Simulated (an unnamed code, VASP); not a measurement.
## YSb in two plane-wave programs

Wanted: the spread between two codes on one cell, functional and k mesh. The cell comes out of the VASP series on this material, whose earlier steps may have relaxed, scaled or displaced it; both programs get it as it stands.

Calculated with the unnamed code; plane waves, with VASP 6.6.1 beside it; relaxation of cell and atoms at PBEsol with D4.

### 1. Starting point

It takes space group Fm-3m (No. 225, cubic). Conventional cell: a = 6.078 Å, b = 6.078 Å, c = 6.078 Å, α = 90.00°, β = 90.00°, γ = 90.00°. Nearest to Sb lie 6 Y at 3.04 Å. Nearest to Y lie 6 Sb at 3.04 Å. Farther neighbours are not listed.

Coordinates:

```cif
data_structure
_symmetry_space_group_name_H-M 'Fm-3m'
_symmetry_Int_Tables_number 225
_cell_length_a 6.0779
_cell_length_b 6.0779
_cell_length_c 6.0779
_cell_angle_alpha 90.000
_cell_angle_beta 90.000
_cell_angle_gamma 90.000
_cell_volume 224.53
loop_
_atom_site_label
_atom_site_type_symbol
_atom_site_symmetry_multiplicity
_atom_site_Wyckoff_symbol
_atom_site_fract_x
_atom_site_fract_y
_atom_site_fract_z
_atom_site_occupancy
Sb1 Sb 4 a 0.00000 0.00000 0.00000 1
Y1 Y 4 b 0.50000 0.00000 0.00000 1
```

### 2. VASP: relaxation of cell and atoms, PBEsol with D4

The relaxed volume is the usual yardstick between codes: its relative difference is about their pressure difference at one cell divided by the bulk modulus.

Lines of VASP's logs that name or quote its potential files are left out.

Input file INCAR:

```
SYSTEM = YSb
PREC = Accurate
ENCUT = 450
EDIFF = 1E-06
NELM = 100
ISMEAR = 0
SIGMA = 0.03
LREAL = .FALSE.
ALGO = Normal
GGA = PS
IVDW = 13
LORBIT = 11
LWAVE = .FALSE.
LCHARG = .FALSE.
KPAR = 2
IBRION = 2
NSW = 50
ISIF = 3
EDIFFG = -0.01
```

Input file POSCAR:

```
YSb
1.0
    0.0000000000      3.0389673315      3.0389673315
    3.0389673315      0.0000000000      3.0389673315
    3.0389673315      3.0389673315      0.0000000000
Sb Y
1 1
Direct
    0.0000000000      0.0000000000      0.0000000000
    0.5000000000      0.5000000000      0.5000000000
```

Input file KPOINTS:

```
Automatic mesh
0
Gamma
6 6 6
0 0 0
```

PAW data sets: Sb and Y_sv (PBE family, release 64).

On the command line:

```console
$ mpirun -np 2 vasp_std
```

Numbers of over 12 decimals in the logs are rounded to 6 here.

The program printed:

```text
[banner, memory and clock lines left out]
running    2 mpi-ranks, on    1 nodes
 distrk:  each k-point on    1 cores,    2 groups
 distr:  one band on    1 cores,    1 groups

 POSCAR found type information on POSCAR SbY
 POSCAR found :  2 types and       2 ions
|                                                                             |
|               ----> ADVICE to this user running VASP <----                  |
|                                                                             |
|     You enforced a specific xc type in the INCAR file but a different       |
|     [... a line on the potential file left out ...]
|     I HOPE YOU KNOW WHAT YOU ARE DOING!                                     |
|                                                                             |

 LDA part: xc-table for (Slater+PW92), standard interpolation
 POSCAR, INCAR and KPOINTS ok, starting setup
 FFT: planning ... GRIDC
 FFT: planning ... GRID_SOFT
 FFT: planning ... GRID
 WAVECAR not read
 entering main loop
       N       E                     dE             d eps       ncg     rms          rms(c)
DAV:   1     0.491541890776E+02    0.49154E+02   -0.66725E+03   384   0.103E+03
DAV:   2    -0.101901076538E+02   -0.59344E+02   -0.56727E+02   440   0.225E+02
DAV:   3    -0.143984156334E+02   -0.42083E+01   -0.41252E+01   688   0.433E+01
DAV:   4    -0.145217318790E+02   -0.12332E+00   -0.12318E+00   520   0.666E+00
DAV:   5    -0.145255022465E+02   -0.37704E-02   -0.37698E-02   564   0.104E+00    0.273E+01
DAV:   6    -0.138382322086E+02    0.68727E+00   -0.13396E+00   432   0.664E+00    0.193E+01
DAV:   7    -0.138054315882E+02    0.32801E-01   -0.10370E+00   484   0.582E+00    0.330E+00
DAV:   8    -0.137693026830E+02    0.36129E-01   -0.38759E-01   436   0.386E+00    0.632E-01
DAV:   9    -0.137651770920E+02    0.41256E-02   -0.17484E-02   456   0.933E-01    0.271E-01
DAV:  10    -0.137649606387E+02    0.21645E-03   -0.17807E-03   492   0.284E-01    0.261E-01
DAV:  11    -0.137649453767E+02    0.15262E-04   -0.16186E-04   440   0.138E-01    0.281E-02
DAV:  12    -0.137649442589E+02    0.11178E-05   -0.13347E-05   480   0.294E-02    0.258E-02
DAV:  13    -0.137649438305E+02    0.42841E-06   -0.52342E-06   524   0.140E-02
   1 F= -.14239654E+02 E0= -.14239168E+02  d E =-.142397E+02
 curvature:   0.00 expect dE= 0.000E+00 dE for cont linesearch  0.000E+00
 trial: gam= 0.00000 g(F)=  0.741E-61 g(S)=  0.881E-05 ort = 0.000E+00 (trialstep = 0.100E+01)
 search vector abs. value=  0.881E-05
 reached required accuracy - stopping structural energy minimisation
```

Parts of OUTCAR (step 2):

```text
ion  position               nearest neighbor table
   1  0.000  0.000  0.000-   2 3.04   2 3.04   2 3.04   2 3.04   2 3.04   2 3.04
   2  0.500  0.500  0.500-   1 3.04   1 3.04   1 3.04   1 3.04   1 3.04   1 3.04

  LATTYP: Found a face centered cubic cell.
 ALAT       =     6.0779346630

 Subroutine GETGRP returns: Found 48 space group operations
 (whereof 48 operations were pure point group operations)

The static configuration has the point symmetry O_h .

 Found     16 irreducible k-points:

   k-points           NKPTS =     16   k-points in BZ     NKDIM =     16   number of bands    NBANDS=     12

   dimension x,y,z NGX =    30 NGY =   30 NGZ =   30
   dimension x,y,z NGXF=    60 NGYF=   60 NGZF=   60

   ENCUT  =  450.0 eV  33.07 Ry    5.75 a.u.   7.43  7.43  7.43*2*pi/ulx,y,z

   NELECT =      16.0000    total number of electrons

 k-points in reciprocal lattice and weights: Automatic mesh
   0.00000000  0.00000000  0.00000000       0.005
   0.16666667  0.00000000  0.00000000       0.037
   0.33333333  0.00000000  0.00000000       0.037
   0.50000000  0.00000000  0.00000000       0.019
   0.16666667  0.16666667  0.00000000       0.028
   0.33333333  0.16666667  0.00000000       0.111
   0.50000000  0.16666667  0.00000000       0.111
  -0.33333333  0.16666667  0.00000000       0.111
  -0.16666667  0.16666667  0.00000000       0.056
[...]
-0.33333333  0.33333333  0.16666667       0.111
  -0.33333333  0.50000000  0.16666667       0.056

 average (electrostatic) potential at core
       1 -85.9394       2 -35.0555

 E-fermi :   5.1984

 k-point     1 :       0.0000    0.0000    0.0000
  band No.  band energies     occupation
      1     -37.1496      2.00000
      2     -17.1529      2.00000
      3     -17.1529      2.00000
      4     -17.1529      2.00000
      5      -4.6403      2.00000
      6       6.2759      0.00000
      7       6.2759      0.00000
      8       6.2759      0.00000
      9       6.4956      0.00000
     10       6.4956      0.00000
    ...

 k-point     2 :       0.1667    0.0000    0.0000
  band No.  band energies     occupation
    ...
      4     -17.1541      2.00000
      5      -4.3268      2.00000
      6       4.1922      2.00000
      7       4.9465      2.00000
      8       4.9465      2.00000
      9       6.9186      0.00000
     10       6.9186      0.00000
     11       7.1344      0.00000
     12       8.9026      0.00000

 k-point     3 :       0.3333    0.0000    0.0000
  band No.  band energies     occupation
    ...
      4     -17.1566      2.00000
      5      -3.5468      2.00000
      6       2.0418      2.00000
      7       3.9146      2.00000
      8       3.9146      2.00000
      9       7.6144      0.00000
     10       7.7759      0.00000
     11       7.7759      0.00000
     12      10.7171      0.00000

  DFT-D4 for vdW energy calculation

  Edisp (eV):   -0.47471

  Total      -0.01103    -0.01103    -0.01103     0.00000    -0.00000    -0.00000
  in kB      -0.31487    -0.31487    -0.31487     0.00000    -0.00000    -0.00000
  external pressure =       -0.31 kB  Pullay stress =        0.00 kB

  energy-cutoff  :      450.00
  volume of cell :       56.13
      direct lattice vectors                 reciprocal lattice vectors
     0.000000000  3.038967331  3.038967331    -0.164529574  0.164529574  0.164529574
     3.038967331  0.000000000  3.038967331     0.164529574 -0.164529574  0.164529574
     3.038967331  3.038967331  0.000000000     0.164529574  0.164529574 -0.164529574

 POSITION                                       TOTAL-FORCE (eV/Angst)
 -----------------------------------------------------------------------------------
      0.00000      0.00000      0.00000        -0.000000      0.000000      0.000000
      3.03897      3.03897      3.03897         0.000000     -0.000000     -0.000000
 -----------------------------------------------------------------------------------
    total drift:                                0.000000     -0.000000      0.000000

  FREE ENERGIE OF THE ION-ELECTRON SYSTEM (eV)
  ---------------------------------------------------
  free  energy   TOTEN  =       -14.2396537381 eV

  energy  without entropy=      -14.2386820105  energy(sigma->0) =      -14.23916787

 reached required accuracy - stopping structural energy minimisation

 total charge
# of ion       s       p       d       f       tot
--------------------------------------------------
    1        1.120   1.465   0.016   0.000   2.600
    2        2.172   6.330   1.007   0.030   9.539
--------------------------------------------------
tot          3.292   7.795   1.023   0.030  12.139

[... 3 further parts left out ...]
```

### 3. The unnamed code: relaxation of cell and atoms, PBEsol with D4

The unnamed code runs on its default PAW (the set named soft_2) files.

The same cell, functional, mesh and smearing now go to the unnamed code, which takes its cutoff from its data sets.

Input file input.yaml:

```yaml
crystal:
  lattice:
    - [0.0, 3.0389673315, 3.0389673315]
    - [3.0389673315, 0.0, 3.0389673315]
    - [3.0389673315, 3.0389673315, 0.0]
  atoms:
    - { symbol: Sb, position: [0.0, 0.0, 0.0] }
    - { symbol: "Y", position: [0.5, 0.5, 0.5] }
hamiltonian:
  xc: pbesol
  pseudopotentials: { kind: paw }
  dispersion: d4
kpoints:
  mp_grid: { grid: [6, 6, 6] }
scf:
  occupations: { method: gaussian, width: 0.03 }
relax:
  f_tol: 0.01
  max_steps: 60
  cell: { stress_tol: 0.05 }
output:
  forces: true
  stress: true
```

On the command line:

```console
$ dft run input.yaml --threads 4 --pin off --max-ram 9216MiB --backend cpu --events-out ev --progress --plain --runs-dir out
```

The program printed:

```text
Engine: dft, aarch64-unknown-linux-gnu
Pseudopotentials: kind: paw
Pseudopotential: Sb, paw, valence charge 15, recommended cutoff 420 eV (normal), Sb.paw
Pseudopotential: Y, paw, valence charge 11, recommended cutoff 420 eV (normal), Y.paw
Functional definition: PBEsol
  exchange = pbesol_x
  correlation = pbesol_c
Crystal: 2 atoms, lattice volume = 56.132 Å³
Basis set: ecut = 420 eV, 1067 PW (Γ), exchange–correlation on 60×60×60 points (8 copies of the dense FFT grid, shifted against one another)
Bands: 17, of which v1, the nominal top of the filled ones, is band 13 counted from 1 (12 counted from 0)
Symmetry: 48 space group operations
Space group: Fm-3m (ITA 225), of the structure as read, at distance tolerance 3.8e-5 Å
k-points: 16 of 216
Non-local potential: Sb, projectors of the file, l = 0: 2, l = 1: 2, l = 2: 2, l = 3: 2
Non-local potential: Y, projectors of the file, l = 0: 3, l = 1: 2, l = 2: 2, l = 3: 1
PAW form: soft (Blöchl's): semilocal exchange-correlation on the pseudo side does not see the compensation charge
PAW frozen core: Sb, regenerated for the run's functional, and the local potential with it (the file was generated under x = pbe(κ = 0.804, μ = 0.219515), c = pbe(β = 0.066725))
PAW frozen core: Y, regenerated for the run's functional, and the local potential with it (the file was generated under x = pbe(κ = 0.804, μ = 0.219515), c = pbe(β = 0.066725))
PAW one-centre angular grid: Sb, 590 points (default); XC on 64 Gauss nodes
PAW one-centre angular grid: Y, 590 points (default); XC on 64 Gauss nodes
Initial density: superposition of atomic densities (neutral atoms: chi_scale 0, normalization atom), corrected by the library's trained network
Initial wavefunctions: pseudopotential atomic-orbital guess
Functional: x = pbesol(κ = 0.804, μ = 0.123457), c = pbesol(β = 0.046)
SCF iter   1: F=—  HF=-10206.042753 eV  |F-HF|=—  |Δ(HF+E_count)|=         —  Δρ=2.31e-3  dr2=2.17e-3  ethr=1.77e-3  ⟨swp⟩=6.0  Hψ=1397  notcnv=0
preconditioner: auto → none  [insulator: Δε(μ)=0.757 eV  Ē_g=6.637 eV  σ=0.030 eV  W_gap=0.52  n_scr=14 (ndim 8)  ℏωp=14.0 eV  f_vac=0.000  D(μ)=2.35/eV (n_scr^D=14)  ε∞_Penn≈5.5]
SCF iter   2: F=—  HF=-10206.040916 eV  |F-HF|=—  |Δ(HF+E_count)|=   1.84e-3  Δρ=1.03e-3  dr2=2.81e-4  ethr=8.34e-6  ⟨swp⟩=2.4  Hψ=595  notcnv=0  defer=1
SCF iter   3: F=—  HF=-10206.040941 eV  |F-HF|=—  |Δ(HF+E_count)|=   2.43e-5  Δρ=2.90e-4  dr2=7.73e-5  ethr=1.08e-6  ⟨swp⟩=2.0  Hψ=460  notcnv=0  defer=1
SCF iter   4: F=—  HF=-10206.040916 eV  |F-HF|=—  |Δ(HF+E_count)|=   2.48e-5  Δρ=1.40e-4  dr2=5.78e-6  ethr=2.97e-7  ⟨swp⟩=2.0  Hψ=458  notcnv=0  defer=1
SCF iter   5: F=—  HF=-10206.040918 eV  |F-HF|=—  |Δ(HF+E_count)|=   1.95e-6  Δρ=4.19e-5  dr2=5.36e-7  ethr=2.22e-8  ⟨swp⟩=2.4  Hψ=476  notcnv=0  defer=1
SCF iter   6: F=-10206.040918 eV  HF=-10206.040918 eV  |F-HF|=5.84e-9  |Δ(HF+E_count)|=   4.09e-8  Δρ=5.87e-6  dr2=9.91e-9  ethr=3.85e-10  ⟨swp⟩=4.9  Hψ=918  notcnv=0
SCF 1 converged in 6 iterations: F = -10206.040918 eV  dr2 = 9.91e-9
  greatest PAW one-centre occupation: 0.996 electrons in one spin orbital (limit 2), on the Sb atom at site 0 (counted from 0), in its partial waves of l = 2
relax step   1: F+E_penalty+E_count = -10206.04091770 eV  Δ(F+E_penalty+E_count) = +0.000e0 eV  max|allowed force component| = 1.923e-29 eV/Å  Δτ_max = 0.0000 Å  P = -0.072 GPa  Ω = 56.132 Å³  (6 SCF iters, dr2 threshold 1.00e-7 eV, accepted)
[...]
relax step   2: F+E_penalty+E_count = -10206.04093489 eV  Δ(F+E_penalty+E_count) = -1.719e-5 eV  max|allowed force component| = 1.183e-29 eV/Å  Δτ_max = 0.0000 Å  P = +0.062 GPa  Ω = 56.018 Å³  energy of the carried Pulay correction = +1.338e-5 eV  (4 SCF iters, dr2 threshold 1.31e-8 eV, accepted)
[...]
relax step   3: F+E_penalty+E_count = -10206.04093886 eV  Δ(F+E_penalty+E_count) = -3.969e-6 eV  max|allowed force component| = 1.507e-29 eV/Å  Δτ_max = 0.0000 Å  P = -0.000 GPa  Ω = 56.070 Å³  energy of the carried Pulay correction = +7.204e-6 eV  (4 SCF iters, dr2 threshold 9.65e-9 eV, accepted)
[...]
relax step   4: F+E_penalty+E_count = -10206.04093824 eV  Δ(F+E_penalty+E_count) = +6.191e-7 eV  max|allowed force component| = 7.757e-30 eV/Å  Δτ_max = 0.0000 Å  P = -0.000 GPa  Ω = 56.070 Å³  stress off target by 3.02e-4 GPa  SCF on the basis re-selected at this cell (its energy is not comparable with the rows above)  (5 SCF iters)
basis re-selected at this cell: Δ(F+E_penalty+E_count) = +6.191e-7 eV, ΔP = -0.000 GPa vs the last step (what re-selecting the basis moved, of the pressure what is left beyond the Pulay correction that the steps carried, after the strain that the cell walked since its last selection, with what the two solves' SCF thresholds leave and, on support functions, any second-order correction that the steps lacked; it is no m [...]
SCF converged after 5 iterations
Free energy (F): -10206.040938 eV
Harris-Foulkes:  -10206.040938 eV  (|F-HF|=7.28e-12)
Internal energy: -10206.039883 eV  (E = F + TS)
E sigma→0 (E₀):  -10206.040411 eV
Entropy (-TS):   -0.001055 eV (-0.528 meV/atom)
Fermi energy:    10.380217 eV
--- Per-component energies (eV) ---
  E_band       = -254.676228
  E_kinetic    = 515.614073
  E_local      = -2155.190917  (includes V_loc(G=0)·N_el)
  E_nonlocal   = 416.676515
  E_hartree    = 908.716083
  E_xc         = -310.997950
  E_vxc        = -297.269552  (∫ρ·V_xc dr)
  E_paw        = -7274.850788  (= ΣΔE_a)
  E_vpaw       = -551.938580  (= ΣTr[D̂ρ^β])
  E_aug_tail   = 0.000000  (compensation charges beyond the density's cutoff)
  E_ewald      = -2306.011897
  E_disp       = -0.475633  (pairwise vdW)
  E_core_change = 0.480630  (= ΣΔE_core)
  E_smearing   = -0.001055  (= −TS)
  E_closure    = 0.000000  (closes the sum)
  Σ components = -10206.040938   (vs F -10206.040938, Δ=0.00e0)
--- Forces (eV/Å), atoms counted from 1 ---
  atom   1  Sb    -0.00000000     0.00000000     0.00000000
  atom   2  Y      0.00000000    -0.00000000    -0.00000000
  max |Σ_I F_I| component: 1.39e-29 eV/Å
--- Stress (GPa, compression-positive) ---
       -0.000302      -0.000000      -0.000000
       -0.000000      -0.000302      -0.000000
       -0.000000      -0.000000      -0.000302
  P = ⅓ Tr σ = -0.0003 GPa (-0.003 kbar)
--- Relaxed structure (3 steps of the walk, 3 accepted, 1 SCFs on fresh bases) ---
  F+E_penalty+E_count = -10206.04093824 eV   max|allowed force component| = 7.757e-30 eV/Å   (the final SCF, on the basis selected at the relaxed cell)
  cell:  # Å, volume = 56.0702 Å³
    - [0, 3.037857, 3.037857]
    - [3.037857, 0, 3.037857]
    - [3.037857, 3.037857, 0]
  atoms:
    - { symbol: Sb, position: [0, 0, 0] }
    - { symbol: Y, position: [0.5, 0.5, 0.5] }
```

It took 2.6 s on 4 threads of Arm Neoverse N1, shared host; peak memory 0.34 GiB; 7.5 s of CPU time.

### 4. Side by side

Known differences besides the PAW data sets themselves: both relaxations stop at a tolerance, which leaves soft axes loose, and VASP keeps its plane-wave basis; the data sets hold 26 valence electrons in the unnamed code (default PAW (the set named soft_2) files) and 16 in VASP; the cutoff is 420 eV in the unnamed code and 450 eV in VASP; the unnamed code makes its cores anew for this functional, VASP keeps those of its PBE data sets; VASP leaves aspherical gradient terms in its spheres out (LASPH is not set), the unnamed code keeps them; the unnamed code adds a Pulay correction to the stress that steers its cell, VASP none. Total energies have different zeros and are not compared.

The two programs side by side:

```csv
quantity,unnamed code,VASP,difference
volume (Å³),56.07,56.13,-0.11 %
"edge a after relaxation, in the typed setting (Å)",4.296,4.298,-0.03 %
```

The walks stopped with 0.00 GPa left in the unnamed code and -0.03 GPa in VASP; each walk ends within a tolerance, so the volume difference is uncertain by about these residues over the bulk modulus, most in soft cells.

### 5. Outcome

- difference in volume (relaxation of cell and atoms, PBEsol with D4): -0.11 %

**Reading.** The difference in volume is -0.11 % (relaxation of cell and atoms, PBEsol with D4), within the 1.2 % picked in this series as the mark of a large difference, as far as the stopping tolerances let one tell. How closely two codes agree says nothing of how well the functional describes the real material.

[Lines on the potential files, build, host, timing and source positions are cut from VASP's logs without a mark.]

[Logs are printed without paths, hosts, clocks, repeated set-up lines and the standing remarks that a program may print on its own settings, such as how far it seeks lower states.]

[Hosts, paths, dates, database ids (printed as entryN), source tags and the programs' standing remarks are cut or masked in the printed files.]
